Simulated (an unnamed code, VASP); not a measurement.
# BaTiO3: VASP beside the unnamed code, part 2 of 2

One calculation is typed for both programs; each brings its own data sets and cutoff. How far apart do they land? The cell is taken from a series of VASP runs on this material, whose earlier steps may have relaxed, scaled or displaced it; both programs get it as it stands.

VASP 6.6.1 and the unnamed code.

So far: The structure; VASP: relaxation of cell and atoms, LDA, DFT+U.

## Step 3: unnamed code: relaxation of cell and atoms, LDA, DFT+U

Level of this step: the unnamed code beside VASP: Kohn-Sham DFT, plane waves, LDA, DFT+U (unnamed code).

The unnamed code runs on its default PAW (the set named soft_2) files.

The same cell, functional (in two slightly different forms), mesh and smearing now go to the unnamed code, which takes its cutoff from its data sets.

Input file input.yaml:

```yaml
crystal:
  lattice:
    - [3.99048, 0.0, 0.0]
    - [0.0, 3.99048, 0.0]
    - [0.0, 0.0, 4.02303]
  atoms:
    - { symbol: Ba, position: [0.0, 0.0, 0.0] }
    - { symbol: Ti, position: [0.5, 0.5, 0.522], spin: 1.0 }
    - { symbol: O, position: [0.0, 0.5, 0.488] }
    - { symbol: O, position: [0.5, 0.0, 0.488] }
    - { symbol: O, position: [0.5, 0.5, 0.979] }
hamiltonian:
  xc: lda
  pseudopotentials: { kind: paw }
  hubbard: { sites: [{ species: Ti, l: d, u_eff: 4.0 }] }
magnetization:
  spin_polarized: true
kpoints:
  mp_grid: { grid: [6, 6, 6] }
scf:
  occupations: { method: gaussian, width: 0.03 }
relax:
  f_tol: 0.01
  max_steps: 60
  cell: { stress_tol: 0.05 }
output:
  forces: true
  stress: true
  write_density: true
  write_potential: true
  elf: true
  volumetric_format: npy
```

Run with:

```bash
$ dft run input.yaml --threads 4 --pin off --max-ram 9216MiB --backend cpu --events-out ev --progress --plain --runs-dir out
```

Numbers of over 12 decimals in the logs are rounded to 6 here.

Output:

```text
Ba: projections on atomic orbitals take those of the free atom [Kr 4d10] 5s2 5p6 6s2, of charge +0.00 (hamiltonian.pseudopotentials.projection_atoms); the dataset's partial waves leave at most 9.7e-6 of an orbital's norm unspanned inside its sphere
Ti: projections on atomic orbitals take those of the free atom [Ne] 3s2 3p6 3d2 4s2, of charge +0.00 (hamiltonian.pseudopotentials.projection_atoms); the dataset's partial waves leave at most 4.1e-7 of an orbital's norm unspanned inside its sphere
O: projections on atomic orbitals take those of the free atom [He] 2s2 2p4, of charge +0.00 (hamiltonian.pseudopotentials.projection_atoms); the dataset's partial waves leave at most 1.9e-8 of an orbital's norm unspanned inside its sphere
Engine: dft, aarch64-unknown-linux-gnu
Pseudopotentials: kind: paw
Pseudopotential: Ba, paw, valence charge 10, recommended cutoff 420 eV (normal), Ba.paw
Pseudopotential: Ti, paw, valence charge 12, recommended cutoff 420 eV (normal), Ti.paw
Pseudopotential: O, paw, valence charge 6, recommended cutoff 420 eV (normal), O.paw
Functional definition: SPW92
  exchange = slater_x
  correlation = pw_c
Crystal: 5 atoms, lattice volume = 64.062 Å³
Basis set: ecut = 420 eV, 1245 PW (Γ)
Bands: 26, of which v1, the nominal top of the filled ones, is band 20 counted from 1 (19 counted from 0)
Symmetry: 8 space group operations
Space group: P4mm (ITA 99), of the structure as read, at distance tolerance 4.0e-5 Å
Magnetic group: BNS 99.163 (UNI 823), of the structure as read, at distance tolerance 4.0e-5 Å
k-points: 40 of 216 (time reversal used)
Non-local potential: Ba, projectors of the file, l = 0: 3, l = 1: 2, l = 2: 2, l = 3: 2
Non-local potential: Ti, projectors of the file, l = 0: 3, l = 1: 2, l = 2: 3, l = 3: 1
Non-local potential: O, projectors of the file, l = 0: 2, l = 1: 2, l = 2: 1
PAW form: soft (Blöchl's): semilocal exchange-correlation on the pseudo side does not see the compensation charge
PAW frozen core: Ba, regenerated for the run's functional, and the local potential with it (the file was generated under x = pbe(κ = 0.804, μ = 0.219515), c = pbe(β = 0.066725))
PAW frozen core: Ti, regenerated for the run's functional, and the local potential with it (the file was generated under x = pbe(κ = 0.804, μ = 0.219515), c = pbe(β = 0.066725))
PAW frozen core: O, regenerated for the run's functional, and the local potential with it (the file was generated under x = pbe(κ = 0.804, μ = 0.219515), c = pbe(β = 0.066725))
PAW one-centre angular grid: Ba, 194 points (default); XC on 64 Gauss nodes
PAW one-centre angular grid: Ti, 590 points (default); XC on 64 Gauss nodes
PAW one-centre angular grid: O, 110 points (default); XC on 64 Gauss nodes
Initial density: superposition of atomic densities (chi_scale 0.1, normalization cell, long waves kept (reshape's long-wave potential 0.00 eV rms))
Starting moments: Σ|m| = 1 μB on 1 of 5 sites
Initial wavefunctions: pseudopotential atomic-orbital guess
Functional: x = slater, c = lda
SCF iter   1: F=—  HF=-9901.482745 eV  |F-HF|=—  |Δ(HF+E_count)|=         —  Δρ=4.94e-2 (↑4.94e-2 ↓2.30e-2)  dr2=3.08e0  dr2_m=3.39e-1  M=0.000 μB ∫|m|=0.365 μB  β_m=0.30  ethr=3.10e-3  ⟨swp⟩=8.3  Hψ=11632  notcnv=0
preconditioner: auto → Resta (q_TF=auto, 2.522 Å⁻¹)  ε∞=5.3  [insulator: Δε(μ)=2.528 eV  Ē_g=12.322 eV  σ=0.030 eV  W_gap=1.00  n_scr=18 (ndim 8)  ℏωp=25.4 eV  f_vac=0.000  D(μ)=0.00/eV (n_scr^D=0)  ε∞_Penn≈5.3]
spin=Collinear: Resta preconditioning applied to the charge; magnetization (m = ρ↑ − ρ↓) channel mixes plain (no charge-response kernel on spin).
SCF iter   2: F=—  HF=-9901.085216 eV  |F-HF|=—  |Δ(HF+E_count)|=   3.98e-1  Δρ=3.19e-2 (↑3.19e-2 ↓1.80e-2)  dr2=1.28e0  dr2_m=1.69e-1  M=0.000 μB ∫|m|=0.340 μB  β_m=0.30  ethr=3.10e-3  ⟨swp⟩=2.7  Hψ=3390  notcnv=0  defer=146
SCF iter   3: F=—  HF=-9900.838587 eV  |F-HF|=—  |Δ(HF+E_count)|=   2.47e-1  Δρ=1.70e-2 (↑1.07e-2 ↓1.70e-2)  dr2=1.55e-1  dr2_m=7.75e-2  M=0.000 μB ∫|m|=0.345 μB  β_m=0.30  ethr=3.10e-3  ⟨swp⟩=3.4  Hψ=4476  notcnv=0  defer=149
SCF iter   4: F=—  HF=-9900.872140 eV  |F-HF|=—  |Δ(HF+E_count)|=   3.36e-2  Δρ=1.51e-2 (↑1.51e-2 ↓7.93e-3)  dr2=1.65e-1  dr2_m=5.32e-2  M=0.000 μB ∫|m|=0.252 μB  β_m=0.30  ethr=3.87e-4  ⟨swp⟩=3.1  Hψ=4600  notcnv=0  defer=150
SCF iter   5: F=—  HF=-9900.868464 eV  |F-HF|=—  |Δ(HF+E_count)|=   3.68e-3  Δρ=9.47e-3 (↑5.14e-3 ↓9.47e-3)  dr2=2.21e-2  dr2_m=2.79e-2  M=0.000 μB ∫|m|=0.230 μB  β_m=0.30  ethr=3.87e-4  ⟨swp⟩=3.2  Hψ=4391  notcnv=0  defer=147
SCF iter   6: F=—  HF=-9900.879473 eV  |F-HF|=—  |Δ(HF+E_count)|=   1.10e-2  Δρ=6.05e-3 (↑6.05e-3 ↓5.22e-3)  dr2=1.06e-3  dr2_m=1.82e-2  M=0.000 μB ∫|m|=0.186 μB  β_m=0.30  ethr=5.52e-5  ⟨swp⟩=3.0  Hψ=4202  notcnv=0  defer=148
SCF iter   7: F=—  HF=-9900.889000 eV  |F-HF|=—  |Δ(HF+E_count)|=   9.53e-3  Δρ=5.19e-3 (↑3.64e-3 ↓5.19e-3)  dr2=2.43e-3  dr2_m=1.13e-2  M=0.000 μB ∫|m|=0.157 μB  β_m=0.30  ethr=2.66e-6  ⟨swp⟩=2.7  Hψ=4083  notcnv=0  defer=148
Mixer restart at iter 7: flushing history
spin-set hold released at iteration 7 (site moments contracting): the magnetisation degrees of freedom join the quasi-Newton model from the next iteration; the mixer history was flushed
[...]
SCF iter   4: F=—  HF=-9900.924889 eV  |F-HF|=—  |Δ(HF+E_count)|=   3.46e-2  Δρ=1.65e-2 (↑1.65e-2 ↓1.04e-2)  dr2=1.28e-1  dr2_m=8.16e-2  M=0.000 μB ∫|m|=0.239 μB  β_m=0.30  ethr=3.81e-4  ⟨swp⟩=3.1  Hψ=4656  notcnv=0  defer=153
SCF iter   5: F=—  HF=-9900.940226 eV  |F-HF|=—  |Δ(HF+E_count)|=   1.53e-2  Δρ=1.33e-2 (↑4.99e-3 ↓1.33e-2)  dr2=6.61e-2  dr2_m=4.17e-2  M=0.000 μB ∫|m|=0.223 μB  β_m=0.30  ethr=3.20e-4  ⟨swp⟩=3.1  Hψ=4183  notcnv=0  defer=149
SCF iter   6: F=—  HF=-9900.944696 eV  |F-HF|=—  |Δ(HF+E_count)|=   4.47e-3  Δρ=7.83e-3 (↑7.83e-3 ↓6.15e-3)  dr2=2.14e-3  dr2_m=2.71e-2  M=0.000 μB ∫|m|=0.174 μB  β_m=0.30  ethr=1.65e-4  ⟨swp⟩=3.0  Hψ=4308  notcnv=0  defer=149
SCF iter   7: F=—  HF=-9900.954272 eV  |F-HF|=—  |Δ(HF+E_count)|=   9.58e-3  Δρ=6.08e-3 (↑4.68e-3 ↓6.08e-3)  dr2=2.33e-3  dr2_m=1.61e-2  M=0.000 μB ∫|m|=0.146 μB  β_m=0.30  ethr=5.34e-6  ⟨swp⟩=2.6  Hψ=4163  notcnv=0  defer=149
Mixer restart at iter 7: flushing history
spin-set hold released at iteration 7 (site moments contracting): the magnetisation degrees of freedom join the quasi-Newton model from the next iteration; the mixer history was flushed
SCF iter   8: F=—  HF=-9900.960028 eV  |F-HF|=—  |Δ(HF+E_count)|=   5.76e-3  Δρ=4.46e-3 (↑4.05e-3 ↓4.46e-3)  dr2=3.41e-4  dr2_m=1.01e-2  M=0.000 μB ∫|m|=0.120 μB  β_m=0.65  ethr=5.34e-6  ⟨swp⟩=2.0  Hψ=2914  notcnv=0  defer=149
SCF iter   9: F=—  HF=-9900.970456 eV  |F-HF|=—  |Δ(HF+E_count)|=   1.04e-2  Δρ=2.43e-3 (↑4.54e-4 ↓2.43e-3)  dr2=4.63e-3  dr2_m=5.97e-4  M=0.000 μB ∫|m|=0.036 μB  β_m=0.57  ethr=8.53e-7  ⟨swp⟩=2.6  Hψ=4307  notcnv=0  defer=149
SCF iter  10: F=—  HF=-9900.969986 eV  |F-HF|=—  |Δ(HF+E_count)|=   4.70e-4  Δρ=7.10e-4 (↑7.10e-4 ↓4.89e-4)  dr2=6.30e-5  dr2_m=1.96e-4  M=0.000 μB ∫|m|=0.016 μB  β_m=0.78  ethr=8.53e-7  ⟨swp⟩=2.3  Hψ=4067  notcnv=0  defer=149
SCF iter  11: F=—  HF=-9900.970106 eV  |F-HF|=—  |Δ(HF+E_count)|=   1.20e-4  Δρ=1.35e-4 (↑9.74e-5 ↓1.35e-4)  dr2=1.72e-6  dr2_m=7.19e-6  M=0.000 μB ∫|m|=0.004 μB  β_m=0.89  ethr=1.58e-7  ⟨swp⟩=2.1  Hψ=3254  notcnv=0  defer=149
SCF iter  12: F=—  HF=-9900.970110 eV  |F-HF|=—  |Δ(HF+E_count)|=   4.86e-6  Δρ=2.18e-5 (↑2.18e-5 ↓1.74e-5)  dr2=6.65e-7  dr2_m=3.60e-8  M=0.000 μB ∫|m|=0.000 μB  β_m=0.78  ethr=4.30e-9  ⟨swp⟩=2.4  Hψ=3683  notcnv=0  defer=149
iter 13 did not close the SCF: its close was put off for a magnetic moment that had not settled (scf_convergence_deferred on its scf_iter line)
SCF iter  13: F=-9900.970110 eV  HF=-9900.970110 eV  |F-HF|=3.31e-8  |Δ(HF+E_count)|=   1.84e-7  Δρ=6.28e-6 (↑4.36e-6 ↓6.28e-6)  dr2=5.14e-8  dr2_m=4.80e-9  M=0.000 μB ∫|m|=0.000 μB  β_m=0.89  ethr=2.50e-10  ⟨swp⟩=2.5  Hψ=6116  notcnv=0
SCF iter  14: F=-9900.970110 eV  HF=-9900.970110 eV  |F-HF|=9.64e-10  |Δ(HF+E_count)|=  9.20e-10  Δρ=8.02e-7 (↑7.89e-7 ↓8.02e-7)  dr2=1.17e-9  dr2_m=3.22e-11  M=0.000 μB ∫|m|=0.000 μB  ethr=1.29e-10  ⟨swp⟩=1.1  Hψ=5100  notcnv=0
SCF 1 converged in 14 iterations: F = -9900.970110 eV  dr2 = 1.17e-9
SCF converged after 5 iterations
Magnetization: 0.0000 μB (20.0000 up, 20.0000 down)
Absolute magnetization: 0.0000 μB (∫|ρ↑−ρ↓|, with the PAW one-centre terms)
Spin contamination: 0.0000 ħ² per cell (⟨S²⟩ above its minimum at these occupations)
Per-site moments (μB) at R_I (Å): [(1.5088022678378016e-8, 1.150329), (3.340311533748775e-7, 0.813145), (-2.08151153422144e-7, 0.813505), (-2.081511533233629e-7, 0.813505), (-2.1560754761673512e-7, 0.813145)]
Free energy (F): -9900.970110 eV
Harris-Foulkes:  -9900.970110 eV  (|F-HF|=5.46e-12)
Internal energy: -9900.970110 eV  (E = F + TS)
E sigma→0 (E₀):  -9900.970110 eV
Fermi energy:    11.866170 eV
--- Per-component energies (eV) ---
  E_band       = -126.320725
  E_kinetic    = 969.711786
  E_local      = -2038.536240  (includes V_loc(G=0)·N_el)
  E_nonlocal   = 214.880863
  E_hartree    = 792.380262
  E_xc         = -486.687638
  E_vxc        = -544.506431  (∫ρ·V_xc dr)
  E_hubbard    = 3.415573  (on-site DFT+U / exact-exchange correction)
  E_vhub       = 2.349795  (the Hubbard potential's part of the band-sum identity)
  E_paw        = -6494.519745  (= ΣΔE_a)
  E_vpaw       = -314.988635  (= ΣTr[D̂ρ^β])
  E_aug_tail   = 0.007658  (compensation charges beyond the density's cutoff)
  E_ewald      = -2862.521861
  E_core_change = 0.899230  (= ΣΔE_core)
  E_smearing   = -0.000000  (= −TS)
  E_closure    = 0.000000  (closes the sum)
  Σ components = -9900.970110   (vs F -9900.970110, Δ=0.00e0)
--- Forces (eV/Å), atoms counted from 1 ---
  atom   1  Ba     0.00000000     0.00000000    -0.00011220
  atom   2  Ti     0.00000000     0.00000000    -0.00066121
  atom   3  O      0.00000000    -0.00000000     0.00069110
  atom   4  O     -0.00000000     0.00000000     0.00069110
  atom   5  O      0.00000000     0.00000000    -0.00058467
  max |Σ_I F_I| component: 2.41e-5 eV/Å
--- Stress (GPa, compression-positive) ---
       -0.011593      -0.000000      -0.000000
       -0.000000      -0.011593       0.000000
       -0.000000       0.000000      -0.010860
  P = ⅓ Tr σ = -0.0113 GPa (-0.113 kbar)
--- Band table (eV; the first three rows and the last of 80) ---
  k-point 0 ↑: bands = [... 16 lower, 9.5109, 10.6359, 10.6359, 10.6359, 12.9994, 12.9994, 12.9994, 14.7764, ... 2 higher]
  k-point 1 ↑: bands = [... 16 lower, 9.2699, 9.9840, 10.4452, 10.4452, 13.0314, 13.4824, 13.4824, 14.8016, ... 2 higher]
  k-point 2 ↑: bands = [... 16 lower, 9.0188, 9.0785, 10.1275, 10.1275, 13.0975, 14.3056, 14.3056, 14.8265, ... 2 higher]
  k-point 39 ↓: bands = [... 16 lower, 8.5441, 10.7330, 10.7330, 10.7330, 15.3211, 15.3211, 15.3211, 17.6247, ... 2 higher]
--- Relaxed structure (7 steps of the walk, 7 accepted, 2 SCFs on fresh bases) ---
  F+E_penalty+E_count = -9900.97011020 eV   max|allowed force component| = 6.863e-4 eV/Å   (the final SCF, on the basis selected at the relaxed cell)
  cell:  # Å, volume = 61.3617 Å³
    - [3.944265, 0, -1.902960344920522e-17]
    - [0, 3.944265, 0]
    - [-1.9184826277604722e-17, 0, 3.944254]
  atoms:
    - { symbol: Ba, position: [-8.89577163570275e-19, 0, -0.00454158] }
    - { symbol: Ti, position: [0.500000, 0.500000, 0.495542] }
    - { symbol: O, position: [1.437335363300442e-18, 0.500000, 0.495338] }
    - { symbol: O, position: [0.500000, 0, 0.495338] }
    - { symbol: O, position: [0.500000, 0.500000, 0.995323] }
```

It took 96 s on 4 threads of Arm Neoverse N1, shared host; peak memory 0.55 GiB; 6.1 min of CPU time.

## Step 4: Comparison

Known differences besides the potentials themselves: U acts on the PAW sphere in VASP and on atomic orbitals in the unnamed code, so only states and trends compare; the two LDA forms differ slightly; both relaxations stop at a tolerance, which leaves soft axes loose, and VASP keeps its plane-wave basis; the cutoff is 420 eV in the unnamed code and 520 eV in VASP; VASP's log shows a relativistic correction to its local exchange, the unnamed code's none; the unnamed code adds a Pulay correction to the stress that steers its cell, VASP none. Total energies have different zeros and are not compared.

Compared:

```csv
quantity,unnamed code,VASP,difference
volume (Å³),61.36,62.84,-2.35 %
"edge a after relaxation, in the typed setting (Å)",3.944,3.976,-0.79 %
```

The walks stopped with -0.01 GPa left in the unnamed code and 0.01 GPa in VASP; each walk ends within a tolerance, so the volume difference is uncertain by about these residues over the bulk modulus, most in soft cells.

## Step 5: Outcome

| Item | Value |
| --- | --- |
| difference in volume (relaxation of cell and atoms, LDA, DFT+U) | -2.4 % |

In words: The difference in volume is -2.4 % (relaxation of cell and atoms, LDA, DFT+U). How closely two codes agree says nothing of how well the functional describes the real material.

[Lines on the potential files, build, host, timing and source positions are cut from VASP's logs without a mark.]

[Logs are printed without paths, hosts, clocks, repeated set-up lines and the standing remarks that a program may print on its own settings, such as how far it seeks lower states.]

[Hosts, paths, dates, database ids (printed as entryN), source tags and the programs' standing remarks are cut or masked in the printed files.]
